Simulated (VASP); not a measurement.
**Ga2O3: O into a neighbouring O vacancy**

Aim: the barrier for one hop in Ga2O3: O into a neighbouring O vacancy. The start is a cell from a database of measured crystal structures.

Method: PBEsol; plane waves and PAW (Ga, O), in VASP 6.6.1.

### 1. The host crystal

It takes space group C2/m (No. 12, monoclinic). Conventional cell: a = 12.214 Å, b = 3.037 Å, c = 5.798 Å, α = 90.00°, β = 103.83°, γ = 90.00°. Ga has 6 O at 1.94 to 2.07 Å nearest. Nearest to Ga lie 4 O at 1.83 to 1.86 Å. O has 3 Ga at 1.83 to 1.94 Å nearest. Nearest to O lie 4 Ga at 1.86 to 2.07 Å. Nearest to O lie 3 Ga at 1.83 to 1.94 Å. Farther neighbours and most contacts between anions are not listed.

As a file:

```xyz
10
Lattice="6.1070 -1.5186 0.0000 6.1070 1.5186 0.0000 -1.3860 0.0000 5.6300" Properties=species:S:1:pos:R:3 pbc="T T T"
Ga    3.2184    0.0000    3.8621
Ga    7.6096    0.0000    1.7679
Ga   10.8240    0.0000    1.1564
Ga    0.0041    0.0000    4.4736
O     5.1267    0.0000    4.1853
O     5.7013    0.0000    1.4447
O     9.4919    0.0000    2.4592
O     1.3361    0.0000    3.1708
O     8.9710    0.0000    5.0118
O     1.8570    0.0000    0.6182
```

### 2. Relax the host

The later steps need the crystal at this functional's own lattice; a raised cutoff keeps the stress reliable while the cell changes.

The input, INCAR:

```
SYSTEM = Ga2O3
PREC = Normal
ENCUT = 520
EDIFF = 1E-05
NELM = 120
ISMEAR = 0
SIGMA = 0.1
LREAL = Auto
ALGO = Fast
GGA = PS
NBANDS = 34
LORBIT = 11
LWAVE = .FALSE.
LCHARG = .FALSE.
KPAR = 6
LASPH = .TRUE.
IBRION = 2
NSW = 40
ISIF = 3
EDIFFG = -0.03
POTIM = 0.4
```

The input, POSCAR:

```
Ga2O3
1.0
    6.1070000000     -1.5185500000      0.0000000000
    6.1070000000      1.5185500000      0.0000000000
   -1.3859888959      0.0000000000      5.6300087380
Ga O
4 6
Direct
    0.3413400000      0.3413400000      0.6859800000
    0.6586600000      0.6586600000      0.3140200000
    0.9095000000      0.9095000000      0.2054000000
    0.0905000000      0.0905000000      0.7946000000
    0.5041000000      0.5041000000      0.7434000000
    0.4959000000      0.4959000000      0.2566000000
    0.8267000000      0.8267000000      0.4368000000
    0.1733000000      0.1733000000      0.5632000000
    0.8355000000      0.8355000000      0.8902000000
    0.1645000000      0.1645000000      0.1098000000
```

The input, KPOINTS:

```
Automatic mesh
0
Gamma
5 5 3
0 0 0
```

The projector-augmented-wave data sets are Ga and O (PBE family, release 64).

Run with:

```bash
$ mpirun -np 6 vasp_std
```

Log:

```text
[banner, memory and clock lines left out]
running    6 mpi-ranks, on    1 nodes
 distrk:  each k-point on    1 cores,    6 groups
 distr:  one band on    1 cores,    1 groups

 POSCAR found type information on POSCAR GaO
 POSCAR found :  2 types and      10 ions
|                                                                             |
|           W    W    AA    RRRRR   N    N  II  N    N   GGGG   !!!           |
|           W    W   A  A   R    R  NN   N  II  NN   N  G    G  !!!           |
|           W    W  A    A  R    R  N N  N  II  N N  N  G       !!!           |
|           W WW W  AAAAAA  RRRRR   N  N N  II  N  N N  G  GGG   !            |
|           WW  WW  A    A  R   R   N   NN  II  N   NN  G    G                |
|           W    W  A    A  R    R  N    N  II  N    N   GGGG   !!!           |
|                                                                             |
|     For optimal performance we recommend to set                             |
|       NCORE = 2 up to number-of-cores-per-socket                            |
|     NCORE specifies how many cores store one orbital (NPAR=cpu/NCORE).      |
|     This setting can greatly improve the performance of VASP for DFT.       |
|     The default, NCORE=1 might be grossly inefficient on modern             |
|     multi-core architectures or massively parallel machines. Do your        |
|     Unfortunately you need to use the default for GW and RPA                |
|     calculations (for HF NCORE is supported but not extensively tested      |
|     yet).                                                                   |
|                                                                             |

|                                                                             |
|               ----> ADVICE to this user running VASP <----                  |
|                                                                             |
|     You enforced a specific xc type in the INCAR file but a different       |
|     [... a line on the potential file left out ...]
|     I HOPE YOU KNOW WHAT YOU ARE DOING!                                     |
|                                                                             |

 LDA part: xc-table for (Slater+PW92), standard interpolation
 POSCAR, INCAR and KPOINTS ok, starting setup
 FFT: planning ... GRIDC
 FFT: planning ... GRID_SOFT
 FFT: planning ... GRID
 WAVECAR not read
 entering main loop
       N       E                     dE             d eps       ncg     rms          rms(c)
DAV:   1     0.251767808207E+03    0.25177E+03   -0.24830E+04  1632   0.132E+03
DAV:   2    -0.552258565113E+02   -0.30699E+03   -0.29423E+03  2060   0.284E+02
DAV:   3    -0.724584754082E+02   -0.17233E+02   -0.17087E+02  2088   0.695E+01
DAV:   4    -0.726297214007E+02   -0.17125E+00   -0.17088E+00  1992   0.770E+00
DAV:   5    -0.726319818934E+02   -0.22605E-02   -0.22590E-02  2040   0.819E-01    0.205E+01
RMM:   6    -0.641816645069E+02    0.84503E+01   -0.27083E+01  1632   0.240E+01    0.788E+00
RMM:   7    -0.640673164441E+02    0.11435E+00   -0.23594E+00  1632   0.612E+00    0.451E+00
RMM:   8    -0.639099986890E+02    0.15732E+00   -0.34326E-01  1632   0.371E+00    0.603E-01
RMM:   9    -0.639040293404E+02    0.59693E-02   -0.60738E-02  1640   0.105E+00    0.236E-01
RMM:  10    -0.639053417458E+02   -0.13124E-02   -0.20331E-02  1638   0.610E-01    0.152E-01
RMM:  11    -0.639056916146E+02   -0.34987E-03   -0.40397E-03  1717   0.236E-01    0.606E-02
RMM:  12    -0.639056642791E+02    0.27335E-04   -0.54810E-04  1632   0.106E-01    0.156E-02
RMM:  13    -0.639056764668E+02   -0.12188E-04   -0.14018E-04  1584   0.560E-02    0.122E-02
RMM:  14    -0.639056777021E+02   -0.12353E-05   -0.44245E-05  1249   0.238E-02
   1 F= -.63905678E+02 E0= -.63905678E+02  d E =-.639057E+02
 curvature:   0.00 expect dE= 0.000E+00 dE for cont linesearch  0.000E+00
 trial: gam= 0.00000 g(F)=  0.670E-01 g(S)=  0.415E+00 ort = 0.000E+00 (trialstep = 0.100E+01)
 search vector abs. value=  0.482E+00
 bond charge predicted
       N       E                     dE             d eps       ncg     rms          rms(c)
DAV:   1    -0.652209473478E+02   -0.13153E+01   -0.36189E+01  1698   0.385E+01    0.850E+00
RMM:   2    -0.639621776923E+02    0.12588E+01   -0.42658E+00  1632   0.107E+01    0.172E+00
RMM:   3    -0.639660884229E+02   -0.39107E-02   -0.35697E-01  1632   0.296E+00    0.779E-01
RMM:   4    -0.639530328222E+02    0.13056E-01   -0.29652E-02  1632   0.103E+00    0.251E-01
RMM:   5    -0.639525687066E+02    0.46412E-03   -0.84170E-03  1666   0.429E-01    0.781E-02
RMM:   6    -0.639528124788E+02   -0.24377E-03   -0.25786E-03  1643   0.242E-01    0.627E-02
RMM:   7    -0.639527271042E+02    0.85375E-04   -0.35705E-04  1632   0.100E-01    0.202E-02
RMM:   8    -0.639527289240E+02   -0.18197E-05   -0.10566E-04  1476   0.495E-02    0.373E-03
RMM:   9    -0.639527305692E+02   -0.16453E-05   -0.20137E-05  1141   0.169E-02
   2 F= -.63952731E+02 E0= -.63952731E+02  d E =-.470529E-01
[... from here on, the cycles between the ionic steps are left out ...]
   3 F= -.64033655E+02 E0= -.64033655E+02  d E =-.127977E+00
   4 F= -.64033625E+02 E0= -.64033625E+02  d E =-.127947E+00
   5 F= -.64035663E+02 E0= -.64035663E+02  d E =-.203832E-02
   6 F= -.64035789E+02 E0= -.64035789E+02  d E =-.216452E-02
   7 F= -.64036745E+02 E0= -.64036745E+02  d E =-.956245E-03
   8 F= -.64036761E+02 E0= -.64036761E+02  d E =-.972045E-03
   9 F= -.64037459E+02 E0= -.64037459E+02  d E =-.697588E-03
  10 F= -.64037801E+02 E0= -.64037801E+02  d E =-.104025E-02
  11 F= -.64037834E+02 E0= -.64037834E+02  d E =-.107327E-02
  12 F= -.64038248E+02 E0= -.64038248E+02  d E =-.413558E-03
  13 F= -.64038379E+02 E0= -.64038379E+02  d E =-.544688E-03
 curvature:  -2.31 expect dE=-0.128E-02 dE for cont linesearch -0.957E-05
 trial: gam= 0.89126 g(F)=  0.379E-03 g(S)=  0.177E-03 ort = 0.655E-04 (trialstep = 0.101E+01)
 search vector abs. value=  0.149E-02
 bond charge predicted
       N       E                     dE             d eps       ncg     rms          rms(c)
DAV:   1    -0.640388231390E+02   -0.43743E-03   -0.19855E-01  1632   0.263E+00    0.160E-01
RMM:   2    -0.640387660310E+02    0.57108E-04   -0.42755E-03  1632   0.370E-01    0.589E-02
RMM:   3    -0.640387442536E+02    0.21777E-04   -0.34994E-04  1632   0.113E-01    0.267E-02
RMM:   4    -0.640387303056E+02    0.13948E-04   -0.45227E-05  1393   0.383E-02    0.764E-03
RMM:   5    -0.640387302797E+02    0.25915E-07   -0.89717E-06  1053   0.162E-02
  14 F= -.64038730E+02 E0= -.64038730E+02  d E =-.351252E-03
 trial-energy change:   -0.000351  1 .order   -0.000388   -0.000619   -0.000157
 step:   1.3487(harm=  1.3487)  dis= 0.00378  next Energy=   -64.038794 (dE=-0.415E-03)
 reached required accuracy - stopping structural energy minimisation
```

The job ended after 53 s (6 MPI ranks of Intel Xeon 6975P-C (Granite Rapids), shared host; peak memory 1.5 GiB; 5 min of CPU time).

Lines that name or quote the potential files are left out of all logs, and their timing lines are given in words.

Parts of OUTCAR (step 2):

```text
ion  position               nearest neighbor table
   1  0.341  0.341  0.686-   5 1.94   9 1.94   9 1.94   8 2.01   7 2.07   7 2.07   2 3.10   2 3.10
                             4 3.27   3 3.30   3 3.30   4 3.32   4 3.32
   2  0.659  0.659  0.314-   6 1.94  10 1.94  10 1.94   7 2.01   8 2.07   8 2.07   1 3.10   1 3.10
                             3 3.27   4 3.30   4 3.30   3 3.32   3 3.32
   3  0.910  0.910  0.205-   6 1.83   6 1.83   9 1.83   7 1.86   2 3.27   1 3.30   1 3.30   2 3.32
                             2 3.32
   4  0.090  0.090  0.795-   5 1.83   5 1.83  10 1.83   8 1.86   1 3.27   2 3.30   2 3.30   1 3.32
                             1 3.32
   5  0.504  0.504  0.743-   4 1.83   4 1.83   1 1.94
   6  0.496  0.496  0.257-   3 1.83   3 1.83   2 1.94
   7  0.827  0.827  0.437-   3 1.86   2 2.01   1 2.07   1 2.07
   8  0.173  0.173  0.563-   4 1.86   1 2.01   2 2.07   2 2.07
   9  0.836  0.836  0.890-   3 1.83   1 1.94   1 1.94
  10  0.164  0.164  0.110-   4 1.83   2 1.94   2 1.94

  LATTYP: Found a base centered monoclinic cell.
 ALAT       =    12.2140000000
 B/A-ratio  =     0.2486572785
 C/A-ratio  =     0.4747093499
 COS(beta)  =    -0.2390419096

 Subroutine GETGRP returns: Found  4 space group operations
 (whereof  4 operations were pure point group operations)

The static configuration has the point symmetry C_2h.

 Found     24 irreducible k-points:

   k-points           NKPTS =     24   k-points in BZ     NKDIM =     24   number of bands    NBANDS=     34

   dimension x,y,z NGX =    36 NGY =   36 NGZ =   32
   dimension x,y,z NGXF=    72 NGYF=   72 NGZF=   64

   ENCUT  =  520.0 eV  38.22 Ry    6.18 a.u.  11.70 11.70 10.78*2*pi/ulx,y,z

   NELECT =      48.0000    total number of electrons

 k-points in reciprocal lattice and weights: Automatic mesh
   0.00000000  0.00000000  0.00000000       0.013
   0.20000000 -0.00000000 -0.00000000       0.053
   0.40000000 -0.00000000 -0.00000000       0.053
   0.20000000  0.20000000 -0.00000000       0.027
   0.40000000  0.20000000 -0.00000000       0.053
  -0.40000000  0.20000000  0.00000000       0.053
  -0.20000000  0.20000000  0.00000000       0.027
   0.40000000  0.40000000 -0.00000000       0.027
  -0.40000000  0.40000000  0.00000000       0.027
[...]
-0.20000000 -0.40000000  0.33333333       0.053
  -0.20000000 -0.20000000  0.33333333       0.027

 average (electrostatic) potential at core
       1 -13.6456       2 -13.6456       3 -13.6945       4 -13.6945       5 -72.1252
       6 -72.1252       7 -72.3282       8 -72.3282       9 -71.8438      10 -71.8438

 E-fermi :   2.0310

 k-point     1 :       0.0000    0.0000    0.0000
  band No.  band energies     occupation
    ...
     20       0.7543      2.00000
     21       0.7561      2.00000
     22       1.0348      2.00000
     23       1.2211      2.00000
     24       1.5171      2.00000
     25       3.5431      0.00000
     26       6.7914      0.00000
     27       7.9430      0.00000
     28       7.9630      0.00000
     29       8.9663      0.00000
    ...

 k-point     2 :       0.2000   -0.0000   -0.0000
  band No.  band energies     occupation
    ...
     20       0.3424      2.00000
     21       0.4381      2.00000
     22       0.8561      2.00000
     23       1.0774      2.00000
     24       1.5081      2.00000
     25       5.2952      0.00000
     26       7.2826      0.00000
     27       8.2623      0.00000
     28       9.0578      0.00000
     29       9.6180      0.00000
    ...

 k-point     3 :       0.4000   -0.0000   -0.0000
  band No.  band energies     occupation
    ...
     20       0.2189      2.00000
     21       0.5796      2.00000
     22       0.8144      2.00000
     23       0.9433      2.00000
     24       1.4602      2.00000
     25       7.0663      0.00000
     26       7.5370      0.00000
     27       7.7883      0.00000
     28       8.8145      0.00000
     29       9.6870      0.00000
    ...

  Total       -0.0389220      0.0154942      0.0308949      0.0000000      0.0000000     -0.0386293
  in kB       -0.5772950      0.2298112      0.4582365      0.0000000      0.0000000     -0.5729534
  external PRESSURE =       0.0369176 kB  Pullay stress =       0.0000000 kB

  energy-cutoff  :      520.00
  volume of cell :      108.02
      direct lattice vectors                 reciprocal lattice vectors
     6.181993983 -1.535078773  0.007283260     0.080856675 -0.325716184  0.019842982
     6.181993983  1.535078773  0.007283260     0.080856675  0.325716184  0.019842982
    -1.396318231  0.000000000  5.689752276    -0.000207004  0.000000000  0.175703776

 POSITION                                       TOTAL-FORCE (eV/Angst)
 -----------------------------------------------------------------------------------
      3.25973      0.00000      3.89311        -0.002133      0.000000      0.018154
      7.70794      0.00000      1.81120         0.002133      0.000000     -0.018154
     10.94850      0.00000      1.17200         0.012259      0.000000     -0.025480
      0.01917      0.00000      4.53232        -0.012259      0.000000      0.025480
      5.18312      0.00000      4.23967         0.009050      0.000000      0.023992
      5.78455      0.00000      1.46465        -0.009050      0.000000     -0.023992
      9.60727      0.00000      2.51386         0.010233      0.000000      0.016977
      1.36040      0.00000      3.19046        -0.010233      0.000000     -0.016977
      9.05018      0.00000      5.06660         0.005147      0.000000     -0.009043
      1.91749      0.00000      0.63772        -0.005147      0.000000      0.009043
 -----------------------------------------------------------------------------------
    total drift:                                0.000000      0.000000     -0.000000

  FREE ENERGIE OF THE ION-ELECTRON SYSTEM (eV)
  ---------------------------------------------------
  free  energy   TOTEN  =       -64.0387302797 eV

  energy  without entropy=      -64.0387302797  energy(sigma->0) =      -64.03873028

 reached required accuracy - stopping structural energy minimisation

 total charge
# of ion       s       p       d       tot
------------------------------------------
    1        0.873   1.202   0.462   2.537
    2        0.873   1.202   0.462   2.537
    3        0.959   1.372   0.475   2.805
    4        0.959   1.372   0.475   2.805
    5        1.547   3.498   0.000   5.045
    6        1.547   3.498   0.000   5.045
    7        1.557   3.472   0.000   5.028
    8        1.557   3.472   0.000   5.028
    9        1.552   3.467   0.000   5.019
   10        1.552   3.467   0.000   5.019
--------------------------------------------------
tot         12.976  26.020   1.873  40.868

[... 3 further parts left out ...]
```

The gap is read on the k-mesh alone, so it is an upper bound where the band edges lie off the mesh. The PAW data sets were made with PBE, which is usual practice but a small mismatch for other functionals. The data set Ga keeps the semicore shell frozen, which is cheaper and a little less accurate. The run keeps the 4 symmetry operations of its start, so it cannot find a distortion of lower symmetry.

Relaxation path:

| step | energy less that of the first step (eV) | largest force (eV/Å) | pressure (GPa) | volume (Å³) |
| --- | --- | --- | --- | --- |
| 1 | 0.0000 | 0.5705 | 9.16 | 104.42 |
| 2 | -0.0471 | 0.4518 | -6.71 | 111.81 |
| 3 | -0.1280 | 0.1295 | -0.19 | 108.43 |
| 4 | -0.1279 | 0.1366 | -0.01 | 108.34 |
| 5 | -0.1300 | 0.0737 | 0.09 | 108.28 |
| 6 | -0.1301 | 0.0772 | 0.12 | 108.25 |
| 7 | -0.1311 | 0.0660 | -0.13 | 108.32 |
| 8 | -0.1311 | 0.0604 | -0.16 | 108.33 |
| 9 | -0.1318 | 0.0529 | -0.05 | 108.23 |
| 10 | -0.1321 | 0.0455 | 0.15 | 108.05 |
| 11 | -0.1322 | 0.0319 | 0.09 | 108.10 |
| 12 | -0.1326 | 0.0343 | -0.02 | 108.11 |
| 13 | -0.1327 | 0.0392 | -0.14 | 108.12 |
| 14 | -0.1331 | 0.0283 | 0.00 | 108.02 |

| cell as run | before | after | change |
| --- | --- | --- | --- |
| a (Å) | 6.293 | 6.370 | +1.2 % |
| b (Å) | 6.293 | 6.370 | +1.2 % |
| c (Å) | 5.798 | 5.859 | +1.0 % |
| α (°) | 103.41 | 103.31 | -0.1 % |
| β (°) | 103.41 | 103.31 | -0.1 % |
| γ (°) | 27.93 | 27.89 | -0.1 % |
| volume (Å³/atom) | 10.44 | 10.80 | +3.4 % |

The atoms that moved most (Å, as changes of fractional coordinates times the final cell):

| atom | dx | dy | dz | length |
| --- | --- | --- | --- | --- |
| O9 | -0.037 | 0.000 | -0.011 | 0.038 |
| O10 | 0.037 | 0.000 | 0.011 | 0.038 |
| O8 | 0.004 | 0.000 | -0.017 | 0.017 |
| O7 | -0.004 | 0.000 | 0.017 | 0.017 |
| Ga1 | -0.003 | 0.000 | -0.015 | 0.015 |
| Ga2 | 0.003 | 0.000 | 0.015 | 0.015 |
| Ga4 | 0.010 | 0.000 | 0.010 | 0.014 |
| Ga3 | -0.010 | 0.000 | -0.010 | 0.014 |

The relaxed structure:

```
Ga O
1.0
     6.18199   -1.53508    0.00728
     6.18199    1.53508    0.00728
    -1.39632    0.00000    5.68975
Ga O
4 6
Direct
  0.34082 0.34082 0.68336
  0.65918 0.65918 0.31664
  0.90852 0.90852 0.20366
  0.09148 0.09148 0.79634
  0.50322 0.50322 0.74385
  0.49678 0.49678 0.25615
  0.82669 0.82669 0.43971
  0.17331 0.17331 0.56029
  0.83230 0.83230 0.88835
  0.16770 0.16770 0.11165
```

A gap read on the k-mesh alone can miss the band edges.

Numbers from this step:

| Quantity | Value |
| --- | --- |
| electronic cycles | 76 |
| electrons | 48 |
| free energy (TOTEN) | -64.0387 eV |
| Fermi energy | 2.031 eV |
| metallic | no |
| gap on the k-mesh | 2.014 eV |
| least direct gap on the k-mesh | 2.026 eV |

The run ended after 14 ionic steps, 0.133 eV below its first step, once forces and stress met EDIFFG = -0.03.

(Part 1 of 7 ends here.)

[Lines on the potential files, build, host, timing and source positions are cut from VASP's logs without a mark.]

[Logs are printed without paths, hosts, clocks, repeated set-up lines and the standing remarks that a program may print on its own settings, such as how far it seeks lower states.]

[Hosts, paths, dates, database ids (printed as entryN), source tags and the programs' standing remarks are cut or masked in the printed files.]

[Runs that stopped without an error message from VASP are left out.]
